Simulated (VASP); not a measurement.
Here is a VASP 6.6.1 calculation.

File INCAR:

```
PREC = Accurate
ENCUT = 520
EDIFF = 1E-6
ISMEAR = 1
SIGMA = 0.15
LREAL = False
LASPH = True
NELM = 100
ALGO = Fast
ISIF = 2
LWAVE = False
LCHARG = True
GGA = PE
LELF = True
LVHAR = True
NBANDS = 50
```

The input KPOINTS:

```
regular mesh
0
Gamma
  3 3 2
```

The input POSCAR:

```
Rb4Te2O5
1.0
    0.0000000000      6.5824640000      0.0000000000
    5.7088660000     -3.2912320000      0.0000000000
    0.0000000000      0.0000000000     -7.6084350000
Te Rb O
2 4 5
Direct
    0.3329782601      0.6778985529      0.6335685328
    0.6624885658      0.3412922987      0.3131912148
    0.6574901826      0.3258328362      0.8293210102
    0.3217867729      0.6756937367      0.1070180661
    0.0005990961      0.0248902321      0.4744599908
    0.0033856327      0.0175213431     -0.0300017021
    0.8838435233      0.2718016152      0.1985798656
    0.2458857139      0.3830774798      0.7312987493
    0.1193309048      0.7476456795      0.7441391035
    0.3747200600      0.1327482551      0.1901323991
    0.6088294269      0.8657535490      0.7615116644
```

Potentials or basis: VASP PAW PBE potentials, release 64 (Te, Rb_sv, O).

Command:

```console
$ cat potpaw_PBE.64/Te/POTCAR potpaw_PBE.64/Rb_sv/POTCAR potpaw_PBE.64/O/POTCAR > POTCAR
$ mpirun -np 1 vasp_std > vasp.out
```

(1) What does it give for the pressure?

(2) What does it give for the largest force?

(3) Predict the band gap on the k mesh.

Results:

(1) 0.3 GPa.

(2) 0.127 eV/Å.

(3) 1.73 eV, indirect (least direct gap 1.74 eV).

Caveat: spin-orbit coupling is left out, which moves the levels of the heavy elements.

Run time: the PBE single point behind this (11 atoms in its input) took 3.4 min on one MPI rank of Intel Xeon Platinum 8488C (Sapphire Rapids). The host was shared with other jobs.
